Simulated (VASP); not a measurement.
# YSi2Rh2: cell size against the level of theory, part 2 of 3

How close do the usual functionals, with and without dispersion, come to the cell of YSi2Rh2? The start is a cell from a database of measured crystal structures.

VASP 6.6.1, plane waves and PAW; the level of theory is named at each step.

Still holding for the runs below: This run has no spin polarisation. Its electron count is odd, so without a moment it is a metal by construction. The k-mesh is coarse for a metal.

So far. Step 2 (Relaxation with PBEsol): It ends with a largest force of 0.003 eV/Å and a pressure of -0.03 GPa. The volume lies -0.2 % from that of the database's start, which holds the thermal and zero-point expansion of its experiment. The conventional cell has a = 4.017 and c = 9.910 Å.

The database entry behind the starting cell has ideal inner coordinates that were not refined, so it need not match the best structure at ambient conditions.

## 3. Relaxation with LDA

This step: LDA; plane waves and PAW (Y_sv, Si, Rh_pv) (VASP 6.6.1).

LDA, the lowest rung, knows the local density alone.

Contents of INCAR:

```
SYSTEM = YSi2Rh2
PREC = Accurate
ENCUT = 520
EDIFF = 1E-06
NELM = 100
ISMEAR = -1
SIGMA = 0.05
LREAL = .FALSE.
ALGO = Normal
GGA = CA
NBANDS = 30
LASPH = .TRUE.
LORBIT = 11
LWAVE = .FALSE.
LCHARG = .FALSE.
KPAR = 2
IBRION = 2
NSW = 60
ISIF = 3
EDIFFG = -0.01
```

Contents of POSCAR:

```
YSi2Rh2
1.0
    0.0000000000     -4.0230000000      0.0000000000
   -4.0230000000      0.0000000000      0.0000000000
    2.0115000000     -2.0115000000     -4.9500000000
Y Si Rh
1 2 2
Direct
    0.0000000000      0.0000000000      0.0000000000
    0.3750000000      0.6250000000      0.2500000000
    0.6250000000      0.3750000000      0.7500000000
    0.7500000000      0.7500000000      0.5000000000
    0.2500000000      0.2500000000      0.5000000000
```

Contents of KPOINTS:

```
Automatic mesh
0
Gamma
6 6 6
0 0 0
```

Potentials, in the order of the species: Y_sv, Si and Rh_pv (PBE family, release 64).

Command:

```bash
$ mpirun -np 2 vasp_std
```

Output:

```text
[banner, memory and clock lines left out]
running    2 mpi-ranks, on    1 nodes
 distrk:  each k-point on    1 cores,    2 groups
 distr:  one band on    1 cores,    1 groups

 POSCAR found type information on POSCAR Y SiRh
 POSCAR found :  3 types and       5 ions
 [... a notice as in an earlier step ...]

 LDA part: xc-table for (Slater(with rela. corr.)+CA(PZ))
 , standard interpolation
 POSCAR, INCAR and KPOINTS ok, starting setup
 FFT: planning ... GRIDC
 FFT: planning ... GRID_SOFT
 FFT: planning ... GRID
 WAVECAR not read
 entering main loop
       N       E                     dE             d eps       ncg     rms          rms(c)
DAV:   1     0.428779679068E+03    0.42878E+03   -0.27762E+04  1840   0.166E+03
DAV:   2    -0.260788716377E+02   -0.45486E+03   -0.44044E+03  1950   0.457E+02
DAV:   3    -0.441209872589E+02   -0.18042E+02   -0.17638E+02  2372   0.839E+01
DAV:   4    -0.447644790281E+02   -0.64349E+00   -0.64241E+00  2766   0.121E+01
DAV:   5    -0.447726277516E+02   -0.81487E-02   -0.81478E-02  2268   0.143E+00    0.354E+01
DAV:   6    -0.428877578684E+02    0.18849E+01   -0.13823E+01  2104   0.262E+01    0.186E+01
DAV:   7    -0.424993087531E+02    0.38845E+00   -0.64513E+00  2514   0.172E+01    0.157E+01
DAV:   8    -0.422044620552E+02    0.29485E+00   -0.15517E+00  2224   0.855E+00    0.451E+00
DAV:   9    -0.422002061125E+02    0.42559E-02   -0.15145E-01  2190   0.199E+00    0.145E+00
DAV:  10    -0.421946985549E+02    0.55076E-02   -0.36487E-02  2128   0.134E+00    0.237E-01
DAV:  11    -0.421946618601E+02    0.36695E-04   -0.25976E-03  2392   0.375E-01    0.909E-02
DAV:  12    -0.421945570756E+02    0.10478E-03   -0.38568E-04  2206   0.139E-01    0.188E-02
DAV:  13    -0.421945590243E+02   -0.19487E-05   -0.31544E-05  2238   0.284E-02    0.229E-02
DAV:  14    -0.421945578862E+02    0.11381E-05   -0.34524E-06  1918   0.111E-02    0.519E-03
DAV:  15    -0.421945576403E+02    0.24586E-06   -0.74850E-07  1314   0.559E-03
   1 F= -.42194558E+02 E0= -.42186625E+02  d E =-.421946E+02
 curvature:   0.00 expect dE= 0.000E+00 dE for cont linesearch  0.000E+00
 trial: gam= 0.00000 g(F)=  0.160E-01 g(S)=  0.444E-01 ort = 0.000E+00 (trialstep = 0.100E+01)
 search vector abs. value=  0.604E-01
 bond charge predicted
       N       E                     dE             d eps       ncg     rms          rms(c)
DAV:   1    -0.435317828871E+02   -0.13372E+01   -0.19485E+01  1920   0.393E+01    0.108E+01
DAV:   2    -0.427404321125E+02    0.79135E+00   -0.12528E+01  2004   0.264E+01    0.535E+00
DAV:   3    -0.422191174701E+02    0.52131E+00   -0.22196E+00  2006   0.109E+01    0.156E+00
DAV:   4    -0.421998761356E+02    0.19241E-01   -0.15962E-01  2568   0.201E+00    0.126E+00
DAV:   5    -0.421989403748E+02    0.93576E-03   -0.20568E-02  2862   0.693E-01    0.104E+00
DAV:   6    -0.422011278591E+02   -0.21875E-02   -0.47606E-03  2978   0.286E-01    0.227E-01
DAV:   7    -0.422012973324E+02   -0.16947E-03   -0.18712E-03  2840   0.260E-01    0.810E-02
DAV:   8    -0.422013356807E+02   -0.38348E-04   -0.27483E-04  2808   0.765E-02    0.337E-02
DAV:   9    -0.422013376844E+02   -0.20037E-05   -0.58875E-05  2270   0.414E-02    0.194E-02
DAV:  10    -0.422013361811E+02    0.15033E-05   -0.51208E-06  1842   0.148E-02    0.107E-02
DAV:  11    -0.422013360673E+02    0.11384E-06   -0.49674E-07  1212   0.386E-03
   2 F= -.42201336E+02 E0= -.42193020E+02  d E =-.677843E-02
[...]
3 F= -.42211796E+02 E0= -.42203494E+02  d E =-.172384E-01
[...]
4 F= -.42218672E+02 E0= -.42210137E+02  d E =-.687607E-02
[...]
5 F= -.42219038E+02 E0= -.42210544E+02  d E =-.724176E-02
 curvature:  -0.47 expect dE=-0.123E-03 dE for cont linesearch -0.308E-08
 trial: gam=-0.00803 g(F)=  0.212E-06 g(S)=  0.258E-03 ort = 0.126E-04 (trialstep = 0.880E+00)
 search vector abs. value=  0.260E-03
 bond charge predicted
       N       E                     dE             d eps       ncg     rms          rms(c)
DAV:   1    -0.422213442237E+02   -0.23060E-02   -0.43379E-02  1962   0.156E+00    0.364E-01
DAV:   2    -0.422202762526E+02    0.10680E-02   -0.19201E-02  2072   0.984E-01    0.238E-01
DAV:   3    -0.422192256560E+02    0.10506E-02   -0.37401E-03  2088   0.450E-01    0.628E-02
DAV:   4    -0.422191498443E+02    0.75812E-04   -0.43688E-04  2450   0.112E-01    0.486E-02
DAV:   5    -0.422191495780E+02    0.26621E-06   -0.31326E-05  2508   0.274E-02    0.402E-02
DAV:   6    -0.422191498293E+02   -0.25128E-06   -0.15035E-06  1538   0.723E-03
   6 F= -.42219150E+02 E0= -.42210763E+02  d E =-.111979E-03
 trial-energy change:   -0.000112  1 .order   -0.000137   -0.000227   -0.000046
 step:   1.1027(harm=  1.1027)  dis= 0.00029  next Energy=   -42.219180 (dE=-0.142E-03)
 reached required accuracy - stopping structural energy minimisation
```

The job ended after 4.1 min (2 MPI ranks of AMD EPYC 7R43, shared host; peak memory 0.38 GiB; 7.9 min of CPU time).

OUTCAR, selected parts (step 3):

```text
The static configuration has the point symmetry D_4h.

 Found     30 irreducible k-points:

   NELECT =      49.0000    total number of electrons

 E-fermi :   8.9772

 k-point     1 :       0.0000    0.0000    0.0000
  band No.  band energies     occupation
    ...
     21       7.1434      2.00000
     22       7.7472      2.00000
     23       8.1457      2.00000
     24       8.1457      2.00000
     25       8.4557      1.99994
     26       9.0713      0.26454
     27      11.3200      0.00000
     28      11.3200      0.00000
     29      11.7583      0.00000
     30      12.9634      0.00000

 k-point     2 :       0.1667    0.0000   -0.0000
  band No.  band energies     occupation
    ...
     21       7.3543      2.00000
     22       7.4569      2.00000
     23       7.5371      2.00000
     24       7.8381      2.00000
     25       8.5167      1.99980
     26       9.5408      0.00003
     27      10.3119      0.00000
     28      11.0767      0.00000
     29      13.3446      0.00000
     30      13.3848      0.00000

  Total       -0.0321262     -0.0321262      0.0250350      0.0000000     -0.0000000     -0.0000000
  in kB       -0.6546156     -0.6546156      0.5101222      0.0000000     -0.0000000     -0.0000000
  external PRESSURE =      -0.2663697 kB  Pullay stress =       0.0000000 kB

  energy-cutoff  :      520.00
  volume of cell :       78.63
      direct lattice vectors                 reciprocal lattice vectors
    -0.000000000 -3.994911710 -0.000000000     0.000000000 -0.250318423  0.101484614
    -3.994911710 -0.000000000  0.000000000    -0.250318423  0.000000000 -0.101484614
     1.997455855 -1.997455855 -4.926855233    -0.000000000  0.000000000 -0.202969227

 POSITION                                       TOTAL-FORCE (eV/Angst)
 -----------------------------------------------------------------------------------
     -0.00000     -0.00000     -0.00000        -0.000000     -0.000000      0.000000
     -1.99746     -1.99746     -1.20279         0.000000     -0.000000     -0.000755
      0.00000     -3.99491     -3.72407        -0.000000      0.000000      0.000755
     -1.99746     -3.99491     -2.46343        -0.000000      0.000000      0.000000
      0.00000     -1.99746     -2.46343         0.000000     -0.000000     -0.000000
 -----------------------------------------------------------------------------------
    total drift:                               -0.000000      0.000000     -0.000000

  FREE ENERGIE OF THE ION-ELECTRON SYSTEM (eV)
  ---------------------------------------------------
  free  energy   TOTEN  =       -42.2191498293 eV

  energy  without entropy=      -42.2023760453  energy(sigma->0) =      -42.21076294

 total charge
# of ion       s       p       d       f       tot
--------------------------------------------------
    1        2.180   6.390   1.036   0.045   9.652
    2        0.752   0.925   0.000   0.000   1.677
    3        0.752   0.925   0.000   0.000   1.677
    4        0.395   6.364   7.299   0.000  14.058
    5        0.395   6.364   7.299   0.000  14.058
--------------------------------------------------
tot          4.474  20.967  15.634   0.045  41.120

[... 8 parts as in an earlier step ...]

[... 5 further parts left out ...]
```

CONTCAR:

```
YSi2Rh2
   1.00000000000000
    -0.0000000000000000   -3.9949117096506037   -0.0000000000000000
    -3.9949117096506037   -0.0000000000000000    0.0000000000000000
     1.9974558548253019   -1.9974558548253019   -4.9268552334772249
  Y               Si              Rh
     1     2     2
Direct
     0.0000000000000000    0.0000000000000000    0.0000000000000000
     0.3779356491704233    0.6220643508295768    0.2441287016591535
     0.6220643508295768    0.3779356491704233    0.7558712983408467
     0.7500000000000000    0.7500000000000000    0.5000000000000000
     0.2500000000000000    0.2500000000000000    0.5000000000000000
```

The PAW data sets were made with PBE, though LDA sets exist; this is a small mismatch.

Relaxation path:

```csv
step,energy less that of the first step (eV),largest force (eV/Å),pressure (GPa),volume (Å³)
1,0.0000,0.4071,-2.48,80.11
2,-0.0068,0.3515,3.61,77.28
3,-0.0172,0.3868,0.78,78.50
4,-0.0241,0.0916,-0.06,78.56
5,-0.0245,0.0015,0.08,78.55
6,-0.0246,0.0008,-0.03,78.63
```

```csv
"conventional cell, symmetrised",before,after,change
a (Å),4.023,3.995,-0.7 %
b (Å),4.023,3.995,-0.7 %
c (Å),9.900,9.854,-0.5 %
volume (Å³/atom),16.02,15.73,-1.9 %
```

The atoms that moved most (Å, as changes of fractional coordinates times the final cell):

```csv
atom,dx,dy,dz,length
Si3,0.000,0.000,-0.029,0.029
Si2,0.000,0.000,0.029,0.029
```

The relaxed structure:

```xyz
5
Lattice="0.0000 -3.9949 0.0000 -3.9949 0.0000 0.0000 1.9975 -1.9975 -4.9269" Properties=species:S:1:pos:R:3 pbc="T T T"
Y     0.0000    0.0000    0.0000
Si   -1.9975   -1.9975   -1.2028
Si    0.0000   -3.9949   -3.7241
Rh   -1.9975   -3.9949   -2.4634
Rh    0.0000   -1.9975   -2.4634
```

This step gave:

* free energy (TOTEN): -42.22 eV
* energy at zero smearing: -42.21 eV
* Fermi energy: 8.977 eV
* pressure: -0.02664 GPa
* SCF cycles over all ionic steps: 52

It ends at 15.73 Å³/atom, -1.9 % from the start, with -0.03 GPa left. The conventional cell has a = 3.995 and c = 9.854 Å.

## 4. Relaxation with PBE

This step: PBE; plane waves and PAW (Y_sv, Si, Rh_pv) (VASP 6.6.1).

PBE, the usual starting point, adds the gradient of the density.

Edit INCAR of step 3 so:

```diff
@@ -9,3 +9,3 @@
 ALGO = Normal
-GGA = CA
+GGA = PE
 NBANDS = 30
```

POSCAR is that of step 3.

KPOINTS is that of step 3.

Command:

```bash
$ mpirun -np 2 vasp_std
```

Output:

```text
[banner, memory and clock lines left out]
running    2 mpi-ranks, on    1 nodes
[...]
LDA part: xc-table for (Slater+PW92), standard interpolation
 POSCAR, INCAR and KPOINTS ok, starting setup
[...]
entering main loop
       N       E                     dE             d eps       ncg     rms          rms(c)
DAV:   1     0.433536367037E+03    0.43354E+03   -0.27849E+04  1840   0.166E+03
DAV:   2    -0.209847895985E+02   -0.45452E+03   -0.44018E+03  1950   0.458E+02
DAV:   3    -0.388476974845E+02   -0.17863E+02   -0.17461E+02  2380   0.838E+01
DAV:   4    -0.394727238880E+02   -0.62503E+00   -0.62401E+00  2750   0.120E+01
[...]
DAV:  12    -0.373893161827E+02    0.49964E-04   -0.29622E-04  2202   0.121E-01    0.226E-02
DAV:  13    -0.373893169045E+02   -0.72186E-06   -0.22513E-05  2248   0.235E-02    0.170E-02
DAV:  14    -0.373893165322E+02    0.37239E-06   -0.24033E-06  1742   0.851E-03
   1 F= -.37389317E+02 E0= -.37381631E+02  d E =-.373893E+02
[... from here on, the cycles between the ionic steps are left out ...]
   2 F= -.37323351E+02 E0= -.37314190E+02  d E =0.659652E-01
   3 F= -.37447859E+02 E0= -.37439693E+02  d E =-.585424E-01
   4 F= -.37447870E+02 E0= -.37439714E+02  d E =-.585537E-01
   5 F= -.37450579E+02 E0= -.37442141E+02  d E =-.270914E-02
   6 F= -.37450834E+02 E0= -.37442307E+02  d E =-.296359E-02
   7 F= -.37450835E+02 E0= -.37442314E+02  d E =-.296479E-02
   8 F= -.37450846E+02 E0= -.37442355E+02  d E =-.113654E-04
   9 F= -.37450860E+02 E0= -.37442353E+02  d E =-.253564E-04
[...]
reached required accuracy - stopping structural energy minimisation
```

Elapsed: 6.1 min, on 2 MPI ranks; peak memory 0.41 GiB; 12 min of CPU time.

Parts of OUTCAR (step 4):

```text
  Total       -0.0462098     -0.0462098      0.0091849      0.0000000      0.0000000      0.0000000
  in kB       -0.8982602     -0.8982602      0.1785420      0.0000000      0.0000000      0.0000000
  external PRESSURE =      -0.5393262 kB  Pullay stress =       0.0000000 kB

 POSITION                                       TOTAL-FORCE (eV/Angst)
 -----------------------------------------------------------------------------------
      0.00000     -0.00000     -0.00000         0.000000     -0.000000      0.000000
     -2.03150     -2.03150     -1.22031         0.000000     -0.000000     -0.001510
      0.00000     -4.06300     -3.77253        -0.000000      0.000000      0.001510
     -2.03150     -4.06300     -2.49642         0.000000      0.000000     -0.000000
      0.00000     -2.03150     -2.49642        -0.000000     -0.000000      0.000000
 -----------------------------------------------------------------------------------
    total drift:                               -0.000000     -0.000000     -0.000000

  FREE ENERGIE OF THE ION-ELECTRON SYSTEM (eV)
  ---------------------------------------------------
  free  energy   TOTEN  =       -37.4508603539 eV

  energy  without entropy=      -37.4338458097  energy(sigma->0) =      -37.44235308

[... 2 parts as in an earlier step ...]

[... 2 further parts left out ...]
[key lines of the parts left out:]
E-fermi :   8.6822
```

The steps of the relaxation:

```csv
step,energy less that of the first step (eV),largest force (eV/Å),pressure (GPa),volume (Å³)
1,0.0000,0.7633,5.79,80.11
2,0.0660,0.5107,-8.01,87.02
3,-0.0585,0.1918,-0.38,82.81
4,-0.0586,0.2024,-0.31,82.76
5,-0.0613,0.0651,-0.05,82.49
6,-0.0615,0.0034,0.07,82.37
7,-0.0615,0.0075,0.09,82.38
8,-0.0615,0.0127,-0.06,82.47
9,-0.0615,0.0015,-0.05,82.42
```

```csv
"conventional cell, symmetrised",before,after,change
a (Å),4.023,4.063,+1.0 %
b (Å),4.023,4.063,+1.0 %
c (Å),9.900,9.986,+0.9 %
volume (Å³/atom),16.02,16.48,+2.9 %
```

The atoms that moved most (Å, as changes of fractional coordinates times the final cell):

```csv
atom,dx,dy,dz,length
Si3,0.000,0.000,-0.028,0.028
Si2,0.000,0.000,0.028,0.028
```

The relaxed structure:

```xyz
5
Lattice="0.0000 -4.0630 0.0000 -4.0630 0.0000 0.0000 2.0315 -2.0315 -4.9928" Properties=species:S:1:pos:R:3 pbc="T T T"
Y     0.0000    0.0000    0.0000
Si   -2.0315   -2.0315   -1.2203
Si    0.0000   -4.0630   -3.7725
Rh   -2.0315   -4.0630   -2.4964
Rh    0.0000   -2.0315   -2.4964
```

It ends at 16.48 Å³/atom, +2.9 % from the start, with -0.05 GPa left. The conventional cell has a = 4.063 and c = 9.986 Å.

## 5. Relaxation with r2SCAN

This step: r2SCAN; plane waves and PAW (Y_sv, Si, Rh_pv) (VASP 6.6.1).

r2SCAN adds the kinetic-energy density, costs more than a GGA and is run with LASPH.

Edit INCAR of step 4 so:

```diff
@@ -9,5 +9,5 @@
 ALGO = Normal
-GGA = PE
+METAGGA = R2SCAN
+LASPH = .TRUE.
 NBANDS = 30
-LASPH = .TRUE.
 LORBIT = 11
```

POSCAR is that of step 4.

KPOINTS is that of step 4.

Command:

```bash
$ mpirun -np 2 vasp_std
```

Output:

```text
[banner, memory and clock lines left out]
running    2 mpi-ranks, on    1 nodes
[...]
[... a notice as in an earlier step ...]

 LDA part: xc-table for (None), standard interpolation
 POSCAR, INCAR and KPOINTS ok, starting setup
[...]
entering main loop
       N       E                     dE             d eps       ncg     rms          rms(c)
DAV:   1     0.383737028845E+03    0.38374E+03   -0.28561E+04  1840   0.170E+03
DAV:   2    -0.870431279187E+02   -0.47078E+03   -0.45598E+03  1950   0.472E+02
DAV:   3    -0.105966575435E+03   -0.18923E+02   -0.18493E+02  2428   0.873E+01
DAV:   4    -0.106746742789E+03   -0.78017E+00   -0.77767E+00  2780   0.128E+01
[...]
DAV:  13    -0.921007658408E+02   -0.18641E-04   -0.60773E-05  2374   0.428E-02    0.379E-02
DAV:  14    -0.921007675764E+02   -0.17356E-05   -0.66250E-06  2302   0.142E-02    0.133E-02
DAV:  15    -0.921007673196E+02    0.25675E-06   -0.60746E-06  1818   0.165E-02
   1 F= -.92100767E+02 E0= -.92094354E+02  d E =-.921008E+02
[... from here on, the cycles between the ionic steps are left out ...]
   2 F= -.92066503E+02 E0= -.92059348E+02  d E =0.342646E-01
   3 F= -.92124586E+02 E0= -.92117944E+02  d E =-.238184E-01
   4 F= -.92126845E+02 E0= -.92120076E+02  d E =-.225964E-02
   5 F= -.92126991E+02 E0= -.92120193E+02  d E =-.240524E-02
[...]
reached required accuracy - stopping structural energy minimisation
```

Elapsed: 14 min, on 2 MPI ranks; peak memory 0.44 GiB.

Parts of OUTCAR (step 5):

```text
  Total       -0.0295914     -0.0295914      0.0306258      0.0000000      0.0000000      0.0000000
  in kB       -0.5824294     -0.5824294      0.6027878      0.0000000      0.0000000      0.0000000
  external PRESSURE =      -0.1873570 kB  Pullay stress =       0.0000000 kB

 POSITION                                       TOTAL-FORCE (eV/Angst)
 -----------------------------------------------------------------------------------
     -0.00000     -0.00000     -0.00000        -0.000000      0.000000      0.000000
     -2.02348     -2.02348     -1.22110        -0.000000      0.000000      0.001386
      0.00000     -4.04696     -3.74912         0.000000     -0.000000     -0.001386
     -2.02348     -4.04696     -2.48511        -0.000000     -0.000000      0.000000
      0.00000     -2.02348     -2.48511        -0.000000      0.000000      0.000000
 -----------------------------------------------------------------------------------
    total drift:                               -0.000000     -0.000000     -0.000000

  FREE ENERGIE OF THE ION-ELECTRON SYSTEM (eV)
  ---------------------------------------------------
  free  energy   TOTEN  =       -92.1269909838 eV

  energy  without entropy=      -92.1133940309  energy(sigma->0) =      -92.12019251

[... 2 parts as in an earlier step ...]

[... 2 further parts left out ...]
[key lines of the parts left out:]
E-fermi :   8.8588
```

(Part 2 of 3 ends here.)

[Lines on the potential files, build, host, timing and source positions are cut from VASP's logs without a mark.]

[Logs are printed without paths, hosts, clocks, repeated set-up lines and the standing remarks that a program may print on its own settings, such as how far it seeks lower states.]

[Hosts, paths, dates, database ids (printed as entryN), source tags and the programs' standing remarks are cut or masked in the printed files.]

[A measured line is paired with the nearest computed mode of its activity, which favours agreement.]

[In band tables of VASP the shares of atoms and orbitals are scaled to a sum of 1 inside the atoms' spheres.]
